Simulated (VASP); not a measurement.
# What goes wrong when the gap of CuBiSeO is computed with a bad input

Some runs for the gap of CuBiSeO get a fault in the input on purpose. Which of them show, and how? The starting structure is a cell with measured lattice constants from the literature and the atomic positions of a computed structure of the Materials Project. Cell and atoms stay as given unless a step says otherwise.

Main program and level: VASP 6.6.1; Kohn-Sham DFT with plane waves and PAW; LDA.

## (1) The starting structure

It takes space group P4/nmm (No. 129, tetragonal). Conventional cell: a = 3.922 Å, b = 3.922 Å, c = 8.913 Å, α = 90.00°, β = 90.00°, γ = 90.00°. Bi has 4 O at 2.32 Å and 4 Se at 3.24 Å nearest. Nearest to Se lie 4 Cu at 2.49 Å and 4 Bi at 3.24 Å. Nearest to Cu lie 4 Se at 2.49 Å and 4 Cu at 2.77 Å. O has 4 Bi at 2.32 Å nearest. Farther neighbours and most contacts between anions are not listed.

As a file:

```xyz
8
Lattice="3.9221 0.0000 0.0000 0.0000 3.9221 0.0000 0.0000 0.0000 8.9133" Properties=species:S:1:pos:R:3 pbc="T T T"
Bi    1.9610    0.0000    1.2463
Bi    0.0000    1.9610    7.6670
Se    0.0000    1.9610    2.9162
Se    1.9610    0.0000    5.9971
Cu    1.9610    1.9610    4.4566
Cu    0.0000    0.0000    4.4566
O     0.0000    0.0000    0.0000
O     1.9610    1.9610    0.0000
```

## (2) Reference bands

The input, INCAR:

```
SYSTEM = CuBiSeO
PREC = Accurate
ENCUT = 460
EDIFF = 1E-06
NELM = 100
ISMEAR = 0
SIGMA = 0.03
LREAL = .FALSE.
ALGO = Normal
GGA = CA
NBANDS = 59
LORBIT = 11
LWAVE = .FALSE.
LCHARG = .FALSE.
KPAR = 4
```

The input, POSCAR:

```
CuBiSeO
1.0
    3.9221000000      0.0000000000      0.0000000000
    0.0000000000      3.9221000000      0.0000000000
    0.0000000000      0.0000000000      8.9133000000
Bi Se Cu O
2 2 2 2
Direct
    0.5000000000      0.0000000000      0.1398210000
    0.0000000000      0.5000000000      0.8601790000
    0.0000000000      0.5000000000      0.3271760000
    0.5000000000      0.0000000000      0.6728240000
    0.5000000000      0.5000000000      0.5000000000
    0.0000000000      0.0000000000      0.5000000000
    0.0000000000      0.0000000000      0.0000000000
    0.5000000000      0.5000000000      0.0000000000
```

The input, KPOINTS:

```
Automatic mesh
0
Gamma
6 6 4
0 0 0
```

The input, KPOINTS_OPT:

```
Line mode
8
Line-mode
Reciprocal
  0.00000000   0.00000000   0.00000000 GAMMA
  0.00000000   0.50000000   0.00000000 X

  0.00000000   0.50000000   0.00000000 X
  0.50000000   0.50000000   0.00000000 M

  0.50000000   0.50000000   0.00000000 M
  0.00000000   0.00000000   0.00000000 GAMMA

  0.00000000   0.00000000   0.00000000 GAMMA
  0.00000000   0.00000000   0.50000000 Z

  0.00000000   0.00000000   0.50000000 Z
  0.00000000   0.50000000   0.50000000 R

  0.00000000   0.50000000   0.50000000 R
  0.50000000   0.50000000   0.50000000 A

  0.50000000   0.50000000   0.50000000 A
  0.00000000   0.00000000   0.50000000 Z

  0.00000000   0.50000000   0.00000000 X
  0.00000000   0.50000000   0.50000000 R

  0.50000000   0.50000000   0.00000000 M
  0.50000000   0.50000000   0.50000000 A
```

The projector-augmented-wave data sets are Bi_d, Se, Cu and O (LDA family, release 64).

On the command line:

```console
$ mpirun -np 4 vasp_std
```

Output:

```text
[banner, memory and clock lines left out]
running    4 mpi-ranks, on    1 nodes
 distrk:  each k-point on    1 cores,    4 groups
 distr:  one band on    1 cores,    1 groups

 POSCAR found type information on POSCAR BiSeCuO
 POSCAR found :  4 types and       8 ions
 LDA part: xc-table for (Slater(with rela. corr.)+CA(PZ))
 , standard interpolation
 POSCAR, INCAR and KPOINTS ok, starting setup
 FFT: planning ... GRIDC
 FFT: planning ... GRID_SOFT
 FFT: planning ... GRID
 WAVECAR not read
 entering main loop
       N       E                     dE             d eps       ncg     rms          rms(c)
DAV:   1     0.846717474249E+03    0.84672E+03   -0.30813E+04  3597   0.153E+03
DAV:   2     0.103539950760E+03   -0.74318E+03   -0.69118E+03  3572   0.436E+02
DAV:   3    -0.393216031793E+02   -0.14286E+03   -0.13443E+03  4031   0.188E+02
DAV:   4    -0.487697318967E+02   -0.94481E+01   -0.93030E+01  4573   0.528E+01
DAV:   5    -0.491547338880E+02   -0.38500E+00   -0.38481E+00  5584   0.114E+01    0.156E+01
DAV:   6    -0.459591562580E+02    0.31956E+01   -0.27983E+01  5416   0.759E+01    0.101E+01
DAV:   7    -0.438012362770E+02    0.21579E+01   -0.90192E+00  4736   0.568E+01    0.359E+00
DAV:   8    -0.438253496874E+02   -0.24113E-01   -0.15208E+00  4928   0.494E+00    0.175E+00
DAV:   9    -0.437968638526E+02    0.28486E-01   -0.80877E-02  5469   0.289E+00    0.634E-01
DAV:  10    -0.437926194118E+02    0.42444E-02   -0.50682E-02  4776   0.338E+00    0.298E-01
DAV:  11    -0.437913924918E+02    0.12269E-02   -0.70297E-03  5501   0.139E+00    0.819E-02
DAV:  12    -0.437915381991E+02   -0.14571E-03   -0.13506E-03  5512   0.437E-01    0.582E-02
DAV:  13    -0.437914623080E+02    0.75891E-04   -0.34382E-04  5261   0.280E-01    0.968E-03
DAV:  14    -0.437914655713E+02   -0.32633E-05   -0.42918E-05  5072   0.444E-02    0.629E-03
DAV:  15    -0.437914656026E+02   -0.31308E-07   -0.39098E-06  4026   0.149E-02
   1 F= -.43791466E+02 E0= -.43791465E+02  d E =-.199820E-05
 Start KPOINTS_OPT (optional k-point list driver)
k-point batch [1-30\72]
       N       E                     dE             ncg
DAV:   1     0.190031351962E+05   -0.18047E+05     3607
DAV:   2    -0.283343971012E+04   -0.21837E+05     3548
DAV:   3    -0.709525877298E+04   -0.42618E+04     4017
DAV:   4    -0.737933927055E+04   -0.28408E+03     4578
DAV:   5    -0.739054118198E+04   -0.11202E+02     5480
DAV:   6    -0.739082051153E+04   -0.27933E+00     5378
DAV:   7    -0.739082953384E+04   -0.90223E-02     5504
DAV:   8    -0.739082993262E+04   -0.39878E-03     5581
DAV:   9    -0.739082994806E+04   -0.15437E-04     4504
DAV:  10    -0.739082994883E+04   -0.77402E-06     2733
[...]
k-point batch [61-72\72]
       N       E                     dE             ncg
DAV:   1     0.405378766751E+05   -0.20655E+05     1440
DAV:   2     0.317700013967E+05   -0.87679E+04     1448
DAV:   3     0.301092838032E+05   -0.16607E+04     1666
DAV:   4     0.300080535798E+05   -0.10123E+03     1848
DAV:   5     0.300039082559E+05   -0.41453E+01     2208
DAV:   6     0.300037962357E+05   -0.11202E+00     2165
DAV:   7     0.300037929442E+05   -0.32915E-02     2216
DAV:   8     0.300037928057E+05   -0.13850E-03     2269
DAV:   9     0.300037928006E+05   -0.50372E-05     1704
DAV:  10     0.300037928003E+05   -0.30385E-06     1168
```

Elapsed: 3.5 min, on 4 MPI ranks of AMD EPYC 7R43, shared host; peak memory 1.5 GiB.

Lines that name or quote the potential files are left out of all logs, and their timing lines are given in words.

OUTCAR, selected parts (step 2):

```text
ion  position               nearest neighbor table
   1  0.500  0.000  0.140-   7 2.32   8 2.32   8 2.32   7 2.32   3 3.24   3 3.24   3 3.24   3 3.24
                             2 3.73   2 3.73   2 3.73   2 3.73
   2  0.000  0.500  0.860-   7 2.32   8 2.32   7 2.32   8 2.32   4 3.24   4 3.24   4 3.24   4 3.24
                             1 3.73   1 3.73   1 3.73   1 3.73
   3  0.000  0.500  0.327-   5 2.49   6 2.49   6 2.49   5 2.49   1 3.24   1 3.24   1 3.24   1 3.24

  LATTYP: Found a simple tetragonal cell.
 ALAT       =     3.9221000000
 C/A-ratio  =     2.2725835649

 Subroutine GETGRP returns: Found 16 space group operations
 (whereof  8 operations were pure point group operations)

The static configuration has the point symmetry D_2d.
 The point group associated with its full space group is D_4h.

 Found     30 irreducible k-points:

   k-points           NKPTS =     30   k-points in BZ     NKDIM =     30   number of bands    NBANDS=     59

   dimension x,y,z NGX =    28 NGY =   28 NGZ =   64
   dimension x,y,z NGXF=    56 NGYF=   56 NGZF=  128

   ENCUT  =  460.0 eV  33.81 Ry    5.81 a.u.   6.86  6.86 15.59*2*pi/ulx,y,z

   NELECT =      76.0000    total number of electrons

 k-points in reciprocal lattice and weights: Automatic mesh
   0.00000000  0.00000000  0.00000000       0.007
   0.16666667  0.00000000  0.00000000       0.028
   0.33333333  0.00000000  0.00000000       0.028
   0.50000000  0.00000000  0.00000000       0.014
   0.16666667  0.16666667  0.00000000       0.028
   0.33333333  0.16666667  0.00000000       0.056
   0.50000000  0.16666667  0.00000000       0.028
   0.33333333  0.33333333  0.00000000       0.028
   0.50000000  0.33333333  0.00000000       0.028
[...]
0.50000000  0.33333333  0.50000000       0.028
   0.50000000  0.50000000  0.50000000       0.007

 average (electrostatic) potential at core
       1-104.7432       2-104.7432       3 -57.3849       4 -57.3849       5 -64.2806
       6 -64.2806       7 -69.9679       8 -69.9679

 E-fermi :   7.0972

 k-point     1 :       0.0000    0.0000    0.0000
  band No.  band energies     occupation
    ...
     34       5.5601      2.00000
     35       5.7323      2.00000
     36       6.2175      2.00000
     37       6.6121      2.00000
     38       6.6121      2.00000
     39       7.3050      0.00000
     40       7.9060      0.00000
     41      10.2056      0.00000
     42      10.2056      0.00000
     43      10.4410      0.00000
    ...

 k-point     2 :       0.1667    0.0000    0.0000
  band No.  band energies     occupation
    ...
     34       5.3625      2.00000
     35       5.9535      2.00000
     36       6.3715      2.00000
     37       6.5774      2.00000
     38       6.7092      2.00000
     39       8.1806      0.00000
     40       8.4760      0.00000
     41       9.0956      0.00000
     42      10.0591      0.00000
     43      10.1077      0.00000
    ...

 k-point     3 :       0.3333    0.0000    0.0000
  band No.  band energies     occupation
    ...
     34       5.0602      2.00000
     35       6.3268      2.00000
     36       6.3454      2.00000
     37       6.5709      2.00000
     38       6.8756      2.00000
     39       8.3900      0.00000
     40       9.2404      0.00000
     41       9.6746      0.00000
     42       9.7424      0.00000
     43       9.7981      0.00000
    ...

  Total       -3.9359724     -3.9359724     -3.1245547      0.0000000     -0.0000000      0.0000000
  in kB      -45.9924743    -45.9924743    -36.5109278      0.0000000     -0.0000000      0.0000000
  external PRESSURE =     -42.8319588 kB  Pullay stress =       0.0000000 kB

  energy-cutoff  :      460.00
  volume of cell :      137.11
      direct lattice vectors                 reciprocal lattice vectors
     3.922100000  0.000000000  0.000000000     0.254965452  0.000000000  0.000000000
     0.000000000  3.922100000  0.000000000     0.000000000  0.254965452  0.000000000
     0.000000000  0.000000000  8.913300000     0.000000000  0.000000000  0.112191893

 POSITION                                       TOTAL-FORCE (eV/Angst)
 -----------------------------------------------------------------------------------
      1.96105      0.00000      1.24627         0.000000     -0.000000      0.008595
      0.00000      1.96105      7.66703        -0.000000      0.000000     -0.008595
      0.00000      1.96105      2.91622        -0.000000      0.000000      0.195539
      1.96105      0.00000      5.99708        -0.000000     -0.000000     -0.195539
      1.96105      1.96105      4.45665        -0.000000     -0.000000      0.000000
      0.00000      0.00000      4.45665        -0.000000     -0.000000      0.000000
      0.00000      0.00000      0.00000        -0.000000     -0.000000      0.000000
      1.96105      1.96105      0.00000         0.000000     -0.000000      0.000000
 -----------------------------------------------------------------------------------
    total drift:                                0.000000      0.000000      0.000000

  FREE ENERGIE OF THE ION-ELECTRON SYSTEM (eV)
  ---------------------------------------------------
  free  energy   TOTEN  =       -43.7914656026 eV

  energy  without entropy=      -43.7914636044  energy(sigma->0) =      -43.79146460

 total charge
# of ion       s       p       d       tot
------------------------------------------
    1        1.635   0.907  10.010  12.552
    2        1.635   0.907  10.010  12.552
    3        1.449   2.356   0.051   3.856
    4        1.449   2.356   0.051   3.856
    5        0.355   0.327   9.282   9.964
    6        0.355   0.327   9.282   9.964
    7        1.577   3.385   0.000   4.962
    8        1.577   3.385   0.000   4.962
--------------------------------------------------
tot         10.032  13.951  38.687  62.670

[... 3 further parts left out ...]
```

Spin-orbit coupling is off here; with elements this heavy it can split and shift levels by tenths of an eV, and by up to about 1 eV where a band edge is a 6p state. At this level the cell is under a tension of 4.3 GPa, so at these settings it is away from equilibrium.

The reference gap is 0.140 eV.

## (3) Bands with a cutoff far too low

A slip made on purpose: a cutoff far too low. Against step 2 the input has ENCUT = 180 (also changed: NELM).

INCAR, as its differences from that of step 2:

```diff
@@ -2,5 +2,5 @@
 PREC = Accurate
-ENCUT = 460
+ENCUT = 180
 EDIFF = 1E-06
-NELM = 100
+NELM = 60
 ISMEAR = 0
```

POSCAR is that of step 2.

KPOINTS is that of step 2.

KPOINTS_OPT is that of step 2.

On the command line:

```console
$ mpirun -np 4 vasp_std
```

Output:

```text
[... set-up lines as in an earlier step ...]
 entering main loop
       N       E                     dE             d eps       ncg     rms          rms(c)
DAV:   1     0.434428554178E+03    0.43443E+03   -0.19147E+04  3700   0.628E+02
DAV:   2    -0.575676733504E+01   -0.44019E+03   -0.41585E+03  3764   0.233E+02
DAV:   3    -0.387300376396E+02   -0.32973E+02   -0.32232E+02  4098   0.720E+01
DAV:   4    -0.392683756558E+02   -0.53834E+00   -0.53712E+00  4112   0.977E+00
[...]
DAV:  14    -0.329477989806E+02    0.13628E-03   -0.36124E-04  4344   0.173E-01    0.905E-03
DAV:  15    -0.329478019278E+02   -0.29472E-05   -0.42984E-05  3845   0.221E-02    0.588E-03
DAV:  16    -0.329478019716E+02   -0.43812E-07   -0.35129E-06  3738   0.113E-02
   1 F= -.32947802E+02 E0= -.32947802E+02  d E =-.125248E-07
 Start KPOINTS_OPT (optional k-point list driver)
k-point batch [1-30\72]
       N       E                     dE             ncg
DAV:   1     0.657258999565E+04   -0.16772E+05     3732
DAV:   2    -0.675185804434E+04   -0.13324E+05     3847
DAV:   3    -0.778531079733E+04   -0.10335E+04     4063
DAV:   4    -0.780193565713E+04   -0.16625E+02     4088
DAV:   5    -0.780219344520E+04   -0.25779E+00     4112
DAV:   6    -0.780220110061E+04   -0.76554E-02     4085
DAV:   7    -0.780220139609E+04   -0.29548E-03     4312
DAV:   8    -0.780220140716E+04   -0.11069E-04     3680
DAV:   9    -0.780220140764E+04   -0.47945E-06     2768
[...]
k-point batch [61-72\72]
       N       E                     dE             ncg
DAV:   1     0.234859894810E+05   -0.15137E+05     1504
DAV:   2     0.182168151370E+05   -0.52692E+04     1556
DAV:   3     0.178314679682E+05   -0.38535E+03     1673
DAV:   4     0.178259111837E+05   -0.55568E+01     1664
DAV:   5     0.178258187816E+05   -0.92402E-01     1696
DAV:   6     0.178258159333E+05   -0.28483E-02     1648
DAV:   7     0.178258158223E+05   -0.11096E-03     1728
DAV:   8     0.178258158178E+05   -0.45424E-05     1504
DAV:   9     0.178258158176E+05   -0.19338E-06     1088
```

Elapsed: 33 s, on 4 MPI ranks; peak memory 0.65 GiB.

OUTCAR, selected parts (step 3):

```text
  Total     -181.3674159   -181.3674159   -181.4267691      0.0000000      0.0000000     -0.0000000
  in kB    -2119.3076146  -2119.3076146  -2120.0011665      0.0000000      0.0000000     -0.0000000
  external PRESSURE =   -2119.5387986 kB  Pullay stress =       0.0000000 kB

 POSITION                                       TOTAL-FORCE (eV/Angst)
 -----------------------------------------------------------------------------------
      1.96105      0.00000      1.24627        -0.000000      0.000000     -0.550467
      0.00000      1.96105      7.66703         0.000000     -0.000000      0.550467
      0.00000      1.96105      2.91622        -0.000000      0.000000      0.301550
      1.96105      0.00000      5.99708         0.000000      0.000000     -0.301550
      1.96105      1.96105      4.45665        -0.000000      0.000000      0.000000
      0.00000      0.00000      4.45665        -0.000000      0.000000      0.000000
      0.00000      0.00000      0.00000        -0.000000      0.000000      0.000000
      1.96105      1.96105      0.00000         0.000000      0.000000      0.000000
 -----------------------------------------------------------------------------------
    total drift:                                0.000000      0.000000     -0.000000

  FREE ENERGIE OF THE ION-ELECTRON SYSTEM (eV)
  ---------------------------------------------------
  free  energy   TOTEN  =       -32.9478019716 eV

  energy  without entropy=      -32.9478019591  energy(sigma->0) =      -32.94780197

[... 1 part as in an earlier step ...]

[... 2 further parts left out ...]
[key lines of the parts left out:]
E-fermi :   6.9809
```

With a cutoff far too low the gap is 0.177 eV, +0.037 eV from the reference.

## (4) Bands with no empty bands

A slip made on purpose: no empty bands. Against step 2 the input has NBANDS = 38 and no band path (also changed: NELM).

INCAR, as its differences from that of step 3:

```diff
@@ -2,3 +2,3 @@
 PREC = Accurate
-ENCUT = 180
+ENCUT = 460
 EDIFF = 1E-06
@@ -10,3 +10,3 @@
 GGA = CA
-NBANDS = 59
+NBANDS = 38
 LORBIT = 11
```

POSCAR is that of step 3.

KPOINTS is that of step 3.

On the command line:

```console
$ mpirun -np 4 vasp_std
```

Output:

```text
[... set-up lines as in an earlier step ...]
 entering main loop
       N       E                     dE             d eps       ncg     rms          rms(c)
DAV:   1     0.889422160123E+03    0.88942E+03   -0.34050E+04  2280   0.237E+03
DAV:   2     0.129885014064E+03   -0.75954E+03   -0.75954E+03  2298   0.615E+02
DAV:   3    -0.262131504146E+02   -0.15610E+03   -0.15610E+03  3302   0.278E+02
DAV:   4    -0.473520214187E+02   -0.21139E+02   -0.21139E+02  3632   0.933E+01
[...]
DAV:  22    -0.437914605267E+02   -0.13355E-05   -0.13398E-05  1176   0.451E-03    0.370E-04
DAV:  23    -0.437914615593E+02   -0.10326E-05   -0.10389E-05  1170   0.347E-03    0.333E-04
DAV:  24    -0.437914623665E+02   -0.80719E-06   -0.81293E-06  1158   0.295E-03
 -----------------------------------------------------------------------------
|                                                                             |
|           W    W    AA    RRRRR   N    N  II  N    N   GGGG   !!!           |
|           W    W   A  A   R    R  NN   N  II  NN   N  G    G  !!!           |
|           W    W  A    A  R    R  N N  N  II  N N  N  G       !!!           |
|           W WW W  AAAAAA  RRRRR   N  N N  II  N  N N  G  GGG   !            |
|           WW  WW  A    A  R   R   N   NN  II  N   NN  G    G                |
|           W    W  A    A  R    R  N    N  II  N    N   GGGG   !!!           |
|                                                                             |
|     Your highest band is occupied at some k-points! Unless you are          |
|     performing a calculation for an insulator or semiconductor, without     |
|     unoccupied bands, you have included TOO FEW BANDS!! Please increase     |
|     the parameter NBANDS in file INCAR to ensure that the highest band      |
|     is unoccupied at all k-points. It is always recommended to include      |
|     a few unoccupied bands to accelerate the convergence of                 |
|     molecular-dynamics runs (even for insulators or semiconductors),        |
|     since the presence of unoccupied bands improves wavefunction            |
|     prediction and helps to suppress 'band-crossings'.                      |
|                                                                             |
 -----------------------------------------------------------------------------

   1 F= -.43791462E+02 E0= -.43791462E+02  d E =-.178087E-14
```

The job ended after 54 s (4 MPI ranks; peak memory 0.98 GiB).

From OUTCAR (step 4):

```text
  Total       -3.9151669     -3.9151669     -3.1013000      0.0000000      0.0000000      0.0000000
  in kB      -45.7493596    -45.7493596    -36.2391925      0.0000000      0.0000000      0.0000000
  external PRESSURE =     -42.5793039 kB  Pullay stress =       0.0000000 kB

 POSITION                                       TOTAL-FORCE (eV/Angst)
 -----------------------------------------------------------------------------------
      1.96105      0.00000      1.24627         0.000000     -0.000000      0.007745
      0.00000      1.96105      7.66703        -0.000000     -0.000000     -0.007745
      0.00000      1.96105      2.91622        -0.000000     -0.000000      0.195367
      1.96105      0.00000      5.99708        -0.000000     -0.000000     -0.195367
      1.96105      1.96105      4.45665         0.000000      0.000000     -0.000000
      0.00000      0.00000      4.45665        -0.000000     -0.000000     -0.000000
      0.00000      0.00000      0.00000        -0.000000     -0.000000     -0.000000
      1.96105      1.96105      0.00000        -0.000000      0.000000     -0.000000
 -----------------------------------------------------------------------------------
    total drift:                                0.000000      0.000000      0.000000

  FREE ENERGIE OF THE ION-ELECTRON SYSTEM (eV)
  ---------------------------------------------------
  free  energy   TOTEN  =       -43.7914623665 eV

  energy  without entropy=      -43.7914623665  energy(sigma->0) =      -43.79146237

[... 1 part as in an earlier step ...]

[... 2 further parts left out ...]
[key lines of the parts left out:]
E-fermi :   7.1767
```

The run converges, yet it holds no empty band, so no gap can be read from it.

[end of part 1 of 2]

[Lines on the potential files, build, host, timing and source positions are cut from VASP's logs without a mark.]

[Logs are printed without paths, hosts, clocks, repeated set-up lines and the standing remarks that a program may print on its own settings, such as how far it seeks lower states.]

[Hosts, paths, dates, database ids (printed as entryN), source tags and the programs' standing remarks are cut or masked in the printed files.]
